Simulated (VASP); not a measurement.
Input of a VASP 6.6.1 run:

Contents of INCAR:

```
SYSTEM = SrSn2As2
  PREC = Accurate
  ENCUT = 520
  EDIFF = 1E-6
  ISMEAR = 0
  SIGMA = 0.01
  LREAL = .FALSE.
  LASPH = .TRUE.
  NELM = 100
  ALGO = Normal
  ISIF = 2
  LWAVE = .FALSE.
  LCHARG = .TRUE.
  GGA = PE
  LELF = .TRUE.
  LVHAR = .TRUE.
  NBANDS = 32
```

The input KPOINTS:

```
regular mesh
0
G
  5 5 5
  0 0 0
```

Contents of POSCAR:

```
SrSn2As2
1.0
    2.1020000000      1.2135902700      8.9086666700
   -2.1020000000      1.2135902700      8.9086666700
    0.0000000000     -2.4271805300      8.9086666700
Sr Sn As
1 2 2
Direct
    0.0000000000      0.0000000000      0.0000000000
    0.2085999996      0.2085999996      0.2086000005
    0.7913999986      0.7913999986      0.7914000019
    0.4073599993      0.4073599993      0.4073600010
    0.5926399990      0.5926399990      0.5926400014
```

Potentials or basis: VASP PAW PBE potentials, release 64 (Sr_sv, Sn_d, As).

The run is started by

```bash
$ cat potpaw_PBE.64/Sr_sv/POTCAR potpaw_PBE.64/Sn_d/POTCAR potpaw_PBE.64/As/POTCAR > POTCAR
$ mpirun -np 1 vasp_std > vasp.out
```

Task: What does it give for the pressure?

Result: 2.5 GPa.

Task: What does it give for the largest force?

Result: 0.124 eV/Å.

Task: Estimate the band gap on the k mesh.

Result: 0.08 eV, indirect (least direct gap 0.12 eV).

Forces on the atoms (eV/Å):
```
Sr   0.000  0.000  0.000
Sn   0.000  0.000 -0.093
Sn   0.000  0.000  0.093
As   0.000  0.000 -0.124
As   0.000  0.000  0.124
```

Caveat: spin-orbit coupling is left out, which moves the levels of the heavy elements; an odd mesh through Γ misses points on the zone boundary, where band edges often lie.

Time and hardware: the PBE single point behind this (5 atoms in its input) took 3.5 min (wall time) on one MPI rank of Intel Xeon 6975P-C (Granite Rapids). The host was shared, so the time is rough.
